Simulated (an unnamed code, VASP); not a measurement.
# NiO in two plane-wave programs

One calculation is typed for both programs; each brings its own data sets and cutoff. How far apart do they land? The cell comes out of the VASP series on this material, whose earlier steps may have relaxed, scaled or displaced it; both programs get it as it stands.

Main program and level: unnamed code; plane waves, with VASP 6.6.1 beside it; relaxation of cell and atoms at LDA.

**1. The starting structure**

Symmetry: R-3m, No. 166, trigonal system. Conventional cell: a = 2.884 Å, b = 2.884 Å, c = 6.971 Å, α = 90.00°, β = 90.00°, γ = 120.00°. Nearest to Ni lie 6 O at 2.03 Å. O has 6 Ni at 2.03 Å nearest. Farther neighbours and most contacts between anions are not listed.

**2. The unnamed code: relaxation of cell and atoms, LDA**

The unnamed code runs on its default PAW (the set named soft_2) files.

The relaxed volume is the usual yardstick between codes: its relative difference is about their pressure difference at one cell divided by the bulk modulus.

Contents of input.yaml:

```yaml
crystal:
  lattice:
    - [0.0, 2.0395835062, 2.0395835062]
    - [2.0395835062, 0.0, 2.0395835062]
    - [4.0427054572, 4.0427054572, 0.0364615553]
  atoms:
    - { symbol: Ni, position: [0.0, 0.0, 0.0], spin: 1.0 }
    - { symbol: Ni, position: [0.0, 0.0, 0.5], spin: -1.0 }
    - { symbol: O, position: [0.5, 0.5, 0.25] }
    - { symbol: O, position: [0.5, 0.5, 0.75] }
hamiltonian:
  xc: lda
  pseudopotentials: { kind: paw }
magnetization:
  spin_polarized: true
kpoints:
  mp_grid: { grid: [8, 8, 8] }
scf:
  occupations: { method: gaussian, width: 0.03 }
relax:
  f_tol: 0.01
  max_steps: 60
  cell: { stress_tol: 0.05 }
output:
  forces: true
  stress: true
  write_density: true
  write_potential: true
  elf: true
  volumetric_format: npy
```

Run with:

```bash
$ dft run input.yaml --threads 4 --pin off --max-ram 9216MiB --backend cpu --events-out ev --progress --plain --runs-dir out
```

Numbers of over 12 decimals in the logs are rounded to 6 here.

Output:

```text
Engine: dft, x86_64-unknown-linux-gnu
Pseudopotentials: kind: paw
Pseudopotential: Ni, paw, valence charge 18, recommended cutoff 420 eV (normal), Ni.paw
Pseudopotential: O, paw, valence charge 6, recommended cutoff 420 eV (normal), O.paw
Functional definition: SPW92
  exchange = slater_x
  correlation = pw_c
Crystal: 4 atoms, lattice volume = 33.483 Å³
Basis set: ecut = 420 eV, 663 PW (Γ)
Bands: 30, of which v1, the nominal top of the filled ones, is band 24 counted from 1 (23 counted from 0)
Symmetry: 12 space group operations
Space group: R-3m (ITA 166), of the structure as read, at distance tolerance 3.2e-5 Å
Magnetic group: BNS 166.102 (UNI 1332), of the structure as read, at distance tolerance 3.2e-5 Å
k-points: 65 of 512
Non-local potential: Ni, projectors of the file, l = 0: 3, l = 1: 2, l = 2: 3, l = 3: 1
Non-local potential: O, projectors of the file, l = 0: 2, l = 1: 2, l = 2: 1
PAW form: soft (Blöchl's): semilocal exchange-correlation on the pseudo side does not see the compensation charge
PAW frozen core: Ni, regenerated for the run's functional, and the local potential with it (the file was generated under x = pbe(κ = 0.804, μ = 0.219515), c = pbe(β = 0.066725))
PAW frozen core: O, regenerated for the run's functional, and the local potential with it (the file was generated under x = pbe(κ = 0.804, μ = 0.219515), c = pbe(β = 0.066725))
PAW one-centre angular grid: Ni, 590 points (default); XC on 64 Gauss nodes
PAW one-centre angular grid: O, 110 points (default); XC on 64 Gauss nodes
Initial density: superposition of atomic densities (chi_scale 0.1, normalization cell, long waves kept (reshape's long-wave potential 0.00 eV rms))
Starting moments: Σ|m| = 2 μB on 2 of 4 sites
Starting magnetic order: antiferromagnet; a translation exchanges its spin sublattices: spin-degenerate at every k-point
Initial wavefunctions: pseudopotential atomic-orbital guess
Functional: x = slater, c = lda
SCF iter   1: F=—  HF=-12651.483797 eV  |F-HF|=—  |Δ(HF+E_count)|=         —  Δρ=1.22e-1 (↑1.22e-1 ↓1.22e-1)  dr2=1.25e1  dr2_m=3.20e-1  M=0.000 μB ∫|m|=2.049 μB  β_m=0.30  ethr=3.10e-3  ⟨swp⟩=5.1  Hψ=6877  notcnv=0
Mixer restart at iter 1: flushing history
preconditioner: auto → none  [insulator: Δε(μ)=0.049 eV  Ē_g=11.451 eV  σ=0.030 eV  W_gap=0.66  n_scr=16 (ndim 8)  ℏωp=36.3 eV  f_vac=0.000  D(μ)=0.57/eV (n_scr^D=2)  ε∞_Penn≈11.0]
SCF iter   2: F=—  HF=-12653.837597 eV  |F-HF|=—  |Δ(HF+E_count)|=    2.35e0  Δρ=6.73e-2 (↑6.73e-2 ↓6.73e-2)  dr2=1.18e0  dr2_m=6.62e-1  M=0.000 μB ∫|m|=2.518 μB  β_m=0.28  ethr=3.10e-3  ⟨swp⟩=3.6  Hψ=4631  notcnv=0  defer=121
SCF iter   3: F=—  HF=-12653.428134 eV  |F-HF|=—  |Δ(HF+E_count)|=   4.09e-1  Δρ=4.15e-2 (↑4.15e-2 ↓4.15e-2)  dr2=2.53e-1  dr2_m=3.15e-1  M=0.000 μB ∫|m|=2.444 μB  β_m=0.55  ethr=2.46e-3  ⟨swp⟩=2.8  Hψ=3268  notcnv=0  defer=125
SCF iter   4: F=—  HF=-12654.552335 eV  |F-HF|=—  |Δ(HF+E_count)|=         —  Δρ=6.68e-3 (↑6.68e-3 ↓6.68e-3)  dr2=1.71e-2  dr2_m=6.92e-3  M=0.000 μB ∫|m|=2.565 μB  β_m=0.55  ethr=5.26e-4  ⟨swp⟩=2.8  Hψ=3261  notcnv=0  defer=125
Mixer restart at iter 4: flushing history
SCF iter   5: F=—  HF=-12654.574771 eV  |F-HF|=—  |Δ(HF+E_count)|=   2.24e-2  Δρ=3.85e-3 (↑3.85e-3 ↓3.85e-3)  dr2=6.06e-3  dr2_m=1.16e-3  M=0.000 μB ∫|m|=2.566 μB  β_m=0.51  ethr=3.57e-5  ⟨swp⟩=2.6  Hψ=3851  notcnv=0  defer=125
SCF iter   6: F=—  HF=-12654.573966 eV  |F-HF|=—  |Δ(HF+E_count)|=   8.05e-4  Δρ=2.94e-3 (↑2.94e-3 ↓2.94e-3)  dr2=8.21e-3  dr2_m=4.60e-4  M=0.000 μB ∫|m|=2.533 μB  β_m=0.40  ethr=1.26e-5  ⟨swp⟩=2.0  Hψ=3661  notcnv=0  defer=125
SCF iter   7: F=—  HF=-12654.576333 eV  |F-HF|=—  |Δ(HF+E_count)|=   2.37e-3  Δρ=1.37e-3 (↑1.37e-3 ↓1.37e-3)  dr2=1.53e-3  dr2_m=1.38e-4  M=0.000 μB ∫|m|=2.541 μB  β_m=0.53  ethr=1.26e-5  ⟨swp⟩=2.1  Hψ=2667  notcnv=0  defer=125
SCF iter   8: F=—  HF=-12654.578025 eV  |F-HF|=—  |Δ(HF+E_count)|=   1.69e-3  Δρ=1.05e-3 (↑1.05e-3 ↓1.05e-3)  dr2=6.41e-4  dr2_m=1.69e-4  M=0.000 μB ∫|m|=2.538 μB  β_m=0.77  ethr=3.20e-6  ⟨swp⟩=2.0  Hψ=2595  notcnv=0  defer=125
SCF iter   9: F=—  HF=-12654.578475 eV  |F-HF|=—  |Δ(HF+E_count)|=   4.50e-4  Δρ=1.10e-4 (↑1.10e-4 ↓1.10e-4)  dr2=9.11e-6  dr2_m=1.13e-6  M=0.000 μB ∫|m|=2.538 μB  β_m=0.78  ethr=1.34e-6  ⟨swp⟩=2.0  Hψ=2679  notcnv=0  defer=125
SCF iter  10: F=—  HF=-12654.578482 eV  |F-HF|=—  |Δ(HF+E_count)|=   6.58e-6  Δρ=1.31e-5 (↑1.31e-5 ↓1.31e-5)  dr2=7.55e-8  dr2_m=3.14e-8  M=0.000 μB ∫|m|=2.538 μB  β_m=0.88  ethr=1.90e-8  ⟨swp⟩=2.0  Hψ=2692  notcnv=0  defer=125
SCF iter  11: F=—  HF=-12654.578482 eV  |F-HF|=—  |Δ(HF+E_count)|=   9.38e-8  Δρ=5.60e-7 (↑5.60e-7 ↓5.60e-7)  dr2=2.49e-10  dr2_m=2.83e-11  M=0.000 μB ∫|m|=2.538 μB  β_m=0.94  ethr=1.57e-10  ⟨swp⟩=2.2  Hψ=3202  notcnv=0  defer=125
SCF iter  12: F=-12654.578482 eV  HF=-12654.578482 eV  |F-HF|=5.28e-11  |Δ(HF+E_count)|=  2.55e-11  Δρ=3.49e-7 (↑3.49e-7 ↓3.49e-7)  dr2=6.81e-11  dr2_m=1.81e-11  M=0.000 μB ∫|m|=2.538 μB  ethr=1.00e-12  ⟨swp⟩=4.2  Hψ=9984  notcnv=0
SCF 1 converged in 12 iterations: F = -12654.578482 eV  dr2 = 6.81e-11
  greatest PAW one-centre occupation: 1.003 electrons in one spin orbital (limit 2), on the Ni atom at site 1 (counted from 0), in its partial waves of l = 1
relax step   1: F+E_penalty+E_count = -12654.57848199 eV  Δ(F+E_penalty+E_count) = +0.000e0 eV  max|allowed force component| = 2.630e-29 eV/Å  Δτ_max = 0.0000 Å  P = +0.119 GPa  Ω = 33.483 Å³  (12 SCF iters, dr2 threshold 1.00e-7 eV, accepted)
[...]
relax step   2: F+E_penalty+E_count = -12654.57843962 eV  Δ(F+E_penalty+E_count) = +4.237e-5 eV  max|allowed force component| = 2.524e-29 eV/Å  Δτ_max = 0.0000 Å  P = +0.062 GPa  Ω = 33.490 Å³  energy of the carried Pulay correction = -4.693e-5 eV  (6 SCF iters, dr2 threshold 4.32e-8 eV, accepted)
[...]
relax step   3: F+E_penalty+E_count = -12654.57838824 eV  Δ(F+E_penalty+E_count) = +5.139e-5 eV  max|allowed force component| = 1.262e-29 eV/Å  Δτ_max = 0.0000 Å  P = -0.004 GPa  Ω = 33.498 Å³  energy of the carried Pulay correction = -1.001e-4 eV  (7 SCF iters, dr2 threshold 1.24e-8 eV, accepted)
[...]
relax step   4: F+E_penalty+E_count = -12654.57849568 eV  Δ(F+E_penalty+E_count) = -1.074e-4 eV  max|allowed force component| = 1.788e-29 eV/Å  Δτ_max = 0.0000 Å  P = +0.000 GPa  Ω = 33.498 Å³  stress off target by 4.28e-3 GPa  SCF on the basis re-selected at this cell (its energy is not comparable with the rows above)  (6 SCF iters)
basis re-selected at this cell: Δ(F+E_penalty+E_count) = -1.074e-4 eV, ΔP = +0.004 GPa vs the last step (what re-selecting the basis moved, of the pressure what is left beyond the Pulay correction that the steps carried, after the strain that the cell walked since its last selection, with what the two solves' SCF thresholds leave and, on support functions, any second-order correction that the steps lacked; it is no m [...]
SCF converged after 6 iterations
Magnetization: 0.0000 μB (24.0000 up, 24.0000 down)
Absolute magnetization: 2.5384 μB (∫|ρ↑−ρ↓|, with the PAW one-centre terms)
Spin contamination: 1.1772 ħ² per cell (⟨S²⟩ above its minimum at these occupations)
Per-site moments (μB) at R_I (Å): [(1.143181, 0.837716), (-1.143181, 0.837716), (1.4017256400967533e-16, 0.837716), (-1.1848060274740521e-16, 0.837716)]
Free energy (F): -12654.578496 eV
Harris-Foulkes:  -12654.578496 eV  (|F-HF|=3.64e-12)
Internal energy: -12654.578496 eV  (E = F + TS)
E sigma→0 (E₀):  -12654.578496 eV
Fermi energy:    15.702938 eV
--- Per-component energies (eV) ---
  E_band       = -586.555628
  E_kinetic    = 910.232221
  E_local      = -7716.654957  (includes V_loc(G=0)·N_el)
  E_nonlocal   = 1394.603562
  E_hartree    = 3182.484584
  E_xc         = -311.341971
  E_vxc        = -401.765486  (∫ρ·V_xc dr)
  E_paw        = -3428.553943  (= ΣΔE_a)
  E_vpaw       = -1137.946134  (= ΣTr[D̂ρ^β])
  E_aug_tail   = 0.006031  (compensation charges beyond the density's cutoff)
  E_ewald      = -6686.416106
  E_core_change = 1.062084  (= ΣΔE_core)
  E_smearing   = -0.000000  (= −TS)
  E_closure    = 0.000000  (closes the sum)
  Σ components = -12654.578496   (vs F -12654.578496, Δ=0.00e0)
--- Forces (eV/Å), atoms counted from 1 ---
  atom   1  Ni     0.00000000    -0.00000000     0.00000000
  atom   2  Ni     0.00000000     0.00000000     0.00000000
  atom   3  O     -0.00000000    -0.00000000     0.00000000
  atom   4  O      0.00000000     0.00000000    -0.00000000
  max |Σ_I F_I| component: 3.79e-29 eV/Å
--- Stress (GPa, compression-positive) ---
        0.000408      -0.002344       0.002344
       -0.002344       0.000408       0.002344
        0.002344       0.002344       0.000408
  P = ⅓ Tr σ = 0.0004 GPa (0.004 kbar)
--- Band table (eV; the first three rows and the last of 130) ---
  k-point 0 ↑: bands = [... 20 lower, 13.7117, 14.7298, 14.7298, 15.1273, 17.3539, 17.3539, 17.9544, 21.4435, ... 2 higher]
  k-point 1 ↑: bands = [... 20 lower, 14.0199, 14.7022, 14.7022, 15.0645, 17.2719, 17.2719, 18.2402, 21.4766, ... 2 higher]
  k-point 2 ↑: bands = [... 20 lower, 14.5224, 14.6887, 14.6887, 14.9089, 17.0431, 17.0431, 18.9458, 21.4662, ... 2 higher]
  k-point 64 ↓: bands = [... 20 lower, 14.8108, 14.8546, 15.1901, 15.2221, 16.5315, 16.7875, 25.0599, 25.1277, ... 2 higher]
--- Relaxed structure (3 steps of the walk, 3 accepted, 1 SCFs on fresh bases) ---
  F+E_penalty+E_count = -12654.57849568 eV   max|allowed force component| = 1.788e-29 eV/Å   (the final SCF, on the basis selected at the relaxed cell)
  cell:  # Å, volume = 33.4984 Å³
    - [-1.267296480971826e-11, 2.040087, 2.040087]
    - [2.040087, -1.2672964918138477e-11, 2.040087]
    - [4.042966, 4.042966, 0.037208]
  atoms:
    - { symbol: Ni, position: [0, 0, 0] }
    - { symbol: Ni, position: [0, 0, 0.5] }
    - { symbol: O, position: [0.500000, 0.500000, 0.25] }
    - { symbol: O, position: [0.500000, 0.500000, 0.75] }
```

It took 4.8 s on 4 threads of Intel Xeon 6975P-C (Granite Rapids), shared host; peak memory 0.46 GiB.

[end of part 1 of 2]

[Lines on the potential files, build, host, timing and source positions are cut from VASP's logs without a mark.]

[Logs are printed without paths, hosts, clocks, repeated set-up lines and the standing remarks that a program may print on its own settings, such as how far it seeks lower states.]

[Hosts, paths, dates, database ids (printed as entryN), source tags and the programs' standing remarks are cut or masked in the printed files.]
